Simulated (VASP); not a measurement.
# Cu3Pd (P4/mmm) in VASP: notebook

Runs on Cu3Pd. Level: PBEsol. Tasks: electric field gradients.

Program: VASP 6.6.1. These are calculated values, not measurements. Logs are shortened: lines on timing, memory, paths and dates and some standing lists are left out, and cuts for length are marked.

**1. The cell of the first run**

The structure is tetragonal, space group P4/mmm (No. 123). Conventional cell: a = 3.697 Å, b = 3.697 Å, c = 3.586 Å, α = 90.00°, β = 90.00°, γ = 90.00°. Within 3.4 Å of Cu (site symmetry mmm) lie 8 Cu at 2.58 to 2.61 Å and 4 Pd at 2.58 Å. Cu (site symmetry 4/mmm) has 8 Cu at 2.58 Å and 4 Pd at 2.61 Å within 3.4 Å. Pd (site symmetry 4/mmm) has 12 Cu at 2.58 to 2.61 Å within 3.4 Å.

**2. Electric field gradients, PBEsol (zz strain of -2 %)**

INCAR reads:

```
ALGO = Normal
EDIFF = 1E-8
ENCUT = 520
GGA = PS
GGA_COMPAT = False
ISIF = 2
ISMEAR = -1
LASPH = True
LCHARG = False
LEFG = True
LREAL = False
LWAVE = False
NBANDS = 30
NELM = 120
PREC = Accurate
SIGMA = 0.05
```

KPOINTS reads:

```
k-points
0
Gamma
  11 11 11
```

POSCAR reads:

```
Cu3Pd
1.0
    3.6970000000      0.0000000000      0.0000000000
    0.0000000000      3.6970000000      0.0000000000
    0.0000000000      0.0000000000      3.5858200000
Cu Pd
3 1
Direct
    0.0000000000      0.5000000000      0.5000000000
    0.5000000000      0.0000000000      0.5000000000
    0.5000000000      0.5000000000      0.0000000000
    0.0000000000      0.0000000000      0.0000000000
```

Potentials or basis: VASP PAW PBE potentials, release 64 (Cu, Pd).

Command:

```sh
cat potpaw_PBE.64/Cu/POTCAR potpaw_PBE.64/Pd/POTCAR > POTCAR
mpirun -np 1 vasp_std > vasp.out
```

OUTCAR:

```text
EDIFF = 1E-8
   ENCUT = 520
   GGA = PS
   ISIF = 2
   ISMEAR = -1
   LASPH = True
   LREAL = False
   NELM = 120
   PREC = Accurate

 ion  position               nearest neighbor table
   1  0.000  0.500  0.500-   3 2.58   4 2.58   3 2.58   4 2.58   4 2.58   4 2.58   3 2.58   3 2.58
                             2 2.61   2 2.61   2 2.61   2 2.61
   2  0.500  0.000  0.500-   3 2.58   4 2.58   3 2.58   4 2.58   3 2.58   3 2.58   4 2.58   4 2.58
                             1 2.61   1 2.61   1 2.61   1 2.61
   3  0.500  0.500  0.000-   1 2.58   2 2.58   1 2.58   2 2.58   2 2.58   2 2.58   1 2.58   1 2.58
                             4 2.61   4 2.61   4 2.61   4 2.61
   4  0.000  0.000  0.000-   1 2.58   2 2.58   1 2.58   2 2.58   1 2.58   1 2.58   2 2.58   2 2.58
                             3 2.61   3 2.61   3 2.61   3 2.61

  LATTYP: Found a simple tetragonal cell.
 ALAT       =     3.6970000000
 C/A-ratio  =     0.9699269678

  Lattice vectors:

 A1 = (   3.6970000000,   0.0000000000,   0.0000000000)
 A2 = (   0.0000000000,   3.6970000000,   0.0000000000)
 A3 = (   0.0000000000,   0.0000000000,   3.5858200000)

Analysis of symmetry for initial positions (statically):
=====================================================================
 Subroutine PRICEL returns:
 Original cell was already a primitive cell.

 Routine SETGRP: Setting up the symmetry group for a
 simple tetragonal supercell.

 Subroutine GETGRP returns: Found 16 space group operations
 (whereof 16 operations were pure point group operations)
 out of a pool of 16 trial point group operations.

The static configuration has the point symmetry D_4h.

Analysis of symmetry for dynamics (positions and initial velocities):
=====================================================================
 Subroutine PRICEL returns:
 Original cell was already a primitive cell.

 Routine SETGRP: Setting up the symmetry group for a
 simple tetragonal supercell.

 Subroutine GETGRP returns: Found 16 space group operations
 (whereof 16 operations were pure point group operations)
 out of a pool of 16 trial point group operations.

The dynamic configuration has the point symmetry D_4h.

 Subroutine INISYM returns: Found 16 space group operations
 (whereof 16 operations are pure point group operations),
 and found     1 'primitive' translations

----------------------------------------------------------------------------------------

                                     Primitive cell

  volume of cell :      49.0103

  direct lattice vectors                    reciprocal lattice vectors
     3.697000000  0.000000000  0.000000000     0.270489586  0.000000000  0.000000000
     0.000000000  3.697000000  0.000000000     0.000000000  0.270489586  0.000000000
     0.000000000  0.000000000  3.585820000     0.000000000  0.000000000  0.278876240

  length of vectors
     3.697000000  3.697000000  3.585820000     0.270489586  0.270489586  0.278876240

  position of ions in fractional coordinates (direct lattice)
     0.000000000  0.500000000  0.500000000
     0.500000000  0.000000000  0.500000000
     0.500000000  0.500000000  0.000000000
     0.000000000  0.000000000  0.000000000

  ion indices of the primitive-cell ions
   primitive index   ion index
                 1           1
                 2           2
                 3           3
                 4           4

----------------------------------------------------------------------------------------

 KPOINTS: k-points

Automatic generation of k-mesh.
 Grid dimensions read from file:
 generate k-points for:   11   11   11

 Generating k-lattice:

  Cartesian coordinates                     Fractional coordinates (reciprocal lattice)
     0.024589962  0.000000000  0.000000000     0.090909091  0.000000000  0.000000000
     0.000000000  0.024589962  0.000000000     0.000000000  0.090909091  0.000000000
[... 45 lines left out ...]
   ions per type =               3   1
   NGX,Y,Z   is equivalent  to a cutoff of  12.59, 12.59, 12.98 a.u.
   NGXF,Y,Z  is equivalent  to a cutoff of  25.18, 25.18, 25.96 a.u.
 SYSTEM =  unknown system
   PREC   = accura    normal or accurate (medium, high low for compatibility)
   ISTART =      0    job   : 0-new  1-cont  2-samecut
   ICHARG =      2    charge: 1-file 2-atom 10-const
   ISPIN  =      1    spin polarized calculation?
   LNONCOLLINEAR =      F non collinear calculations
   LSORBIT =      F    spin-orbit coupling
   LASPH  =      T    aspherical Exc in radial PAW
   ENCUT  =  520.0 eV  38.22 Ry    6.18 a.u.   6.87  6.87  6.67*2*pi/ulx,y,z
   NELM   =    120;   NELMIN=  2; NELMDL= -5     # of ELM steps
   EDIFF  = 0.1E-07   stopping-criterion for ELM
   LREAL  =      F    real-space projection
   EDIFFG = 0.1E-06   stopping-criterion for IOM
   NSW    =      0    number of steps for IOM
   IBRION =     -1    ionic relax: 0-MD 1-quasi-New 2-CG
   NFREE  =      0    steps in history (QN), initial steepest desc. (CG)
   ISIF   =      2    stress and relaxation
   ISYM   =      2    0-nonsym 1-usesym 2-fastsym
   POTIM  = 0.5000    time-step for ionic-motion
   TEBEG  =    0.0;   TEEND  =   0.0 temperature during run
   PSTRESS=    0.0 pullay stress
   NELECT =      43.0000    total number of electrons
   NUPDOWN=      -1.0000    fix difference up-down
   EMIN   =  10.00;   EMAX   =-10.00  energy-range for DOS
   EFERMI =   0.00;   METHOD = LEGACY
   ISMEAR =    -1;   SIGMA  =   0.05  broadening in eV -4-tet -1-fermi 0-gaus
   EFERMI_NEDOS =   21; number of points for ismear=-14 and -15
   IALGO  =     38    algorithm
   IMIX   =      4    mixing-type and parameters
     AMIX     =   0.40;   BMIX     =  1.00
     AMIX_MAG =   1.60;   BMIX_MAG =  1.00
  volume/ion in A,a.u.               =      12.25        82.68
  Fermi-wavevector in a.u.,A,eV,Ry     =   1.567239  2.961652 33.419141  2.456238
  Thomas-Fermi vector in A             =   2.669448
   LORBIT       =      0    0 simple, 1 ext, 2 COOP (PROOUT), +10 PAW based schemes
   GGA     = PS    functional components
   LHFCALC =     F    Hartree Fock is set to
   AEXX    =    0.0000 exact exchange contribution
   IVDW    =     0    specifies the selected vdW correction
   LEPSILON=     F    determine dielectric tensor
   LRPA    =     F    only Hartree local field effects (RPA)
 non-spin polarized calculation
  energy-cutoff  :      520.00
  volume of cell :       49.01
 maximum number of plane-waves:      1336
 NGX is ok and might be reduce to    28
   NGX = 13   NGY = 13   NGZ = 13

 number of electron      43.0000040 magnetization

 Free energy of the ion-electron system (eV)
  ---------------------------------------------------
  ext. energy  EPLUGINS =         0.00000000
  ---------------------------------------------------
  free energy    TOTEN  =       -19.27715239 eV

  energy without entropy =      -19.26417651  energy(sigma->0) =      -19.27066445

 E-fermi :   8.2172     XC(G=0): -13.1726

 val. band max:        8.2101067166   @ k =   0.4545   0.4545   0.0000
 cond. band min:       8.2174576959   @ k =   0.4545   0.4545   0.0909
 fundamental gap:      0.0073509794
 Fermi energy:         8.2171936900

 k-point     1 :       0.0000    0.0000    0.0000
  band No.  band energies     occupation
      1      -0.5878      2.00000
      2       2.9294      2.00000
      3       2.9441      2.00000
      4       3.6903      2.00000
      5       3.7115      2.00000
      6       3.7115      2.00000
[... 781 lines left out ...]
     29      19.6005      0.00000
     30      20.0371      0.00000

 [... further k-points ...]

------------------------ aborting loop because EDIFF is reached ----------------------------------------

  FORCE on cell =-STRESS in cart. coord.  units (eV):
  Direction    XX          YY          ZZ          XY          YZ          ZX
  --------------------------------------------------------------------------------------
  -------------------------------------------------------------------------------------
  Total       -0.2376482     -0.2376482      0.2733353      0.0000000      0.0000000      0.0000000
  in kB       -7.7688672     -7.7688672      8.9355025      0.0000000      0.0000000      0.0000000
  external PRESSURE =      -2.2007440 kB  Pullay stress =       0.0000000 kB

 VOLUME and BASIS-vectors are now :
 -----------------------------------------------------------------------------
  energy-cutoff  :      520.00
  volume of cell :       49.01
      direct lattice vectors                 reciprocal lattice vectors
     3.697000000  0.000000000  0.000000000     0.270489586  0.000000000  0.000000000
     0.000000000  3.697000000  0.000000000     0.000000000  0.270489586  0.000000000
     0.000000000  0.000000000  3.585820000     0.000000000  0.000000000  0.278876240

 POSITION                                       TOTAL-FORCE (eV/Angst)
 -----------------------------------------------------------------------------------
      0.00000      1.84850      1.79291         0.000000      0.000000      0.000000
      1.84850      0.00000      1.79291         0.000000      0.000000      0.000000
      1.84850      1.84850      0.00000         0.000000      0.000000      0.000000
      0.00000      0.00000      0.00000         0.000000      0.000000      0.000000
 -----------------------------------------------------------------------------------
    total drift:                                0.000000      0.000000      0.000000

  FREE ENERGIE OF THE ION-ELECTRON SYSTEM (eV)
  ---------------------------------------------------
  free  energy   TOTEN  =       -19.2771523896 eV

  energy  without entropy=      -19.2641765058  energy(sigma->0) =      -19.27066445

 Electric field gradients (V/A^2)
---------------------------------------------------------------------
 ion       V_xx      V_yy      V_zz      V_xy      V_xz      V_yz
---------------------------------------------------------------------
   1      28.324   -14.856   -13.467    -0.000     0.000    -0.000
   2     -14.856    28.324   -13.467    -0.000     0.000     0.000
   3     -12.861   -12.861    25.722     0.000    -0.000     0.000
   4       0.780     0.780    -1.561    -0.000    -0.000    -0.000
---------------------------------------------------------------------

 Electric field gradients after diagonalization (V/A^2)
 (convention: |V_zz| > |V_xx| > |V_yy|)
----------------------------------------------------------------------
 ion       V_xx      V_yy      V_zz     asymmetry (V_yy - V_xx)/ V_zz
----------------------------------------------------------------------
   1     -14.856   -13.467    28.324       0.049
   2     -14.856   -13.467    28.324       0.049
   3     -12.861   -12.861    25.722       0.000
   4       0.780     0.780    -1.561       0.000
----------------------------------------------------------------------

           NMR quadrupolar parameters

 Cq : quadrupolar parameter    Cq=e*Q*V_zz/h
 eta: asymmetry parameters     (V_yy - V_xx)/ V_zz
 Q  : nuclear electric quadrupole moment in mb (millibarn)
----------------------------------------------------------------------
 ion       Cq(MHz)       eta       Q (mb)
----------------------------------------------------------------------
   1       0.068       0.049       1.000
   2       0.068       0.049       1.000
   3       0.062       0.000       1.000
   4      -0.004       0.000       1.000
----------------------------------------------------------------------
```

Run time: 3.7 min. Hardware: 1 thread of Oxide Virtual Turin-like, shared host; peak memory 0.24 GiB.

Results:

| Quantity | Value |
| --- | --- |
| Free energy | -19.2772 eV |
| Pressure | -0.2 GPa |
| Band gap on the k mesh | zero (an odd number of electrons rules out a gap without spin polarisation) |
| Largest electric field gradient by atom | Cu +28.3, +25.7 (each value once); Pd -1.6 V/Å² |

Stress tensor (GPa, compression positive):
```
-0.78  0.00  0.00
 0.00 -0.78  0.00
 0.00  0.00  0.89
```

Levels at points of the mesh, in eV from the Fermi level:
| k point | band 18 | band 19 | band 20 | band 21 | band 22 | band 23 | band 24 | band 25 |
| --- | --- | --- | --- | --- | --- | --- | --- | --- |
| (0.00, 0.00, 0.00) | -0.81 | -0.48 | -0.34 | -0.34 | 1.86 | 1.86 | 2.51 | 8.20 |

Electric field gradients, principal values (V/Å²):
```tsv
atom	least	middle	greatest (by size)
1 Cu	-13.467	-14.856	28.324
2 Cu	-13.467	-14.856	28.324
3 Cu	-12.861	-12.861	25.722
4 Pd	0.780	0.780	-1.561
```

Caveat: the cell differs from its parent crystal (zz strain of -2 %); without QUAD_EFG the Cq values of the log hold for a quadrupole moment of 1 mb, not for the nuclei; the PAW data sets were made with another functional, which shifts forces and pressure a little.

[end of part 1 of 3]

The gap in the log of VASP goes by the Fermi energy; the results here count the filled bands.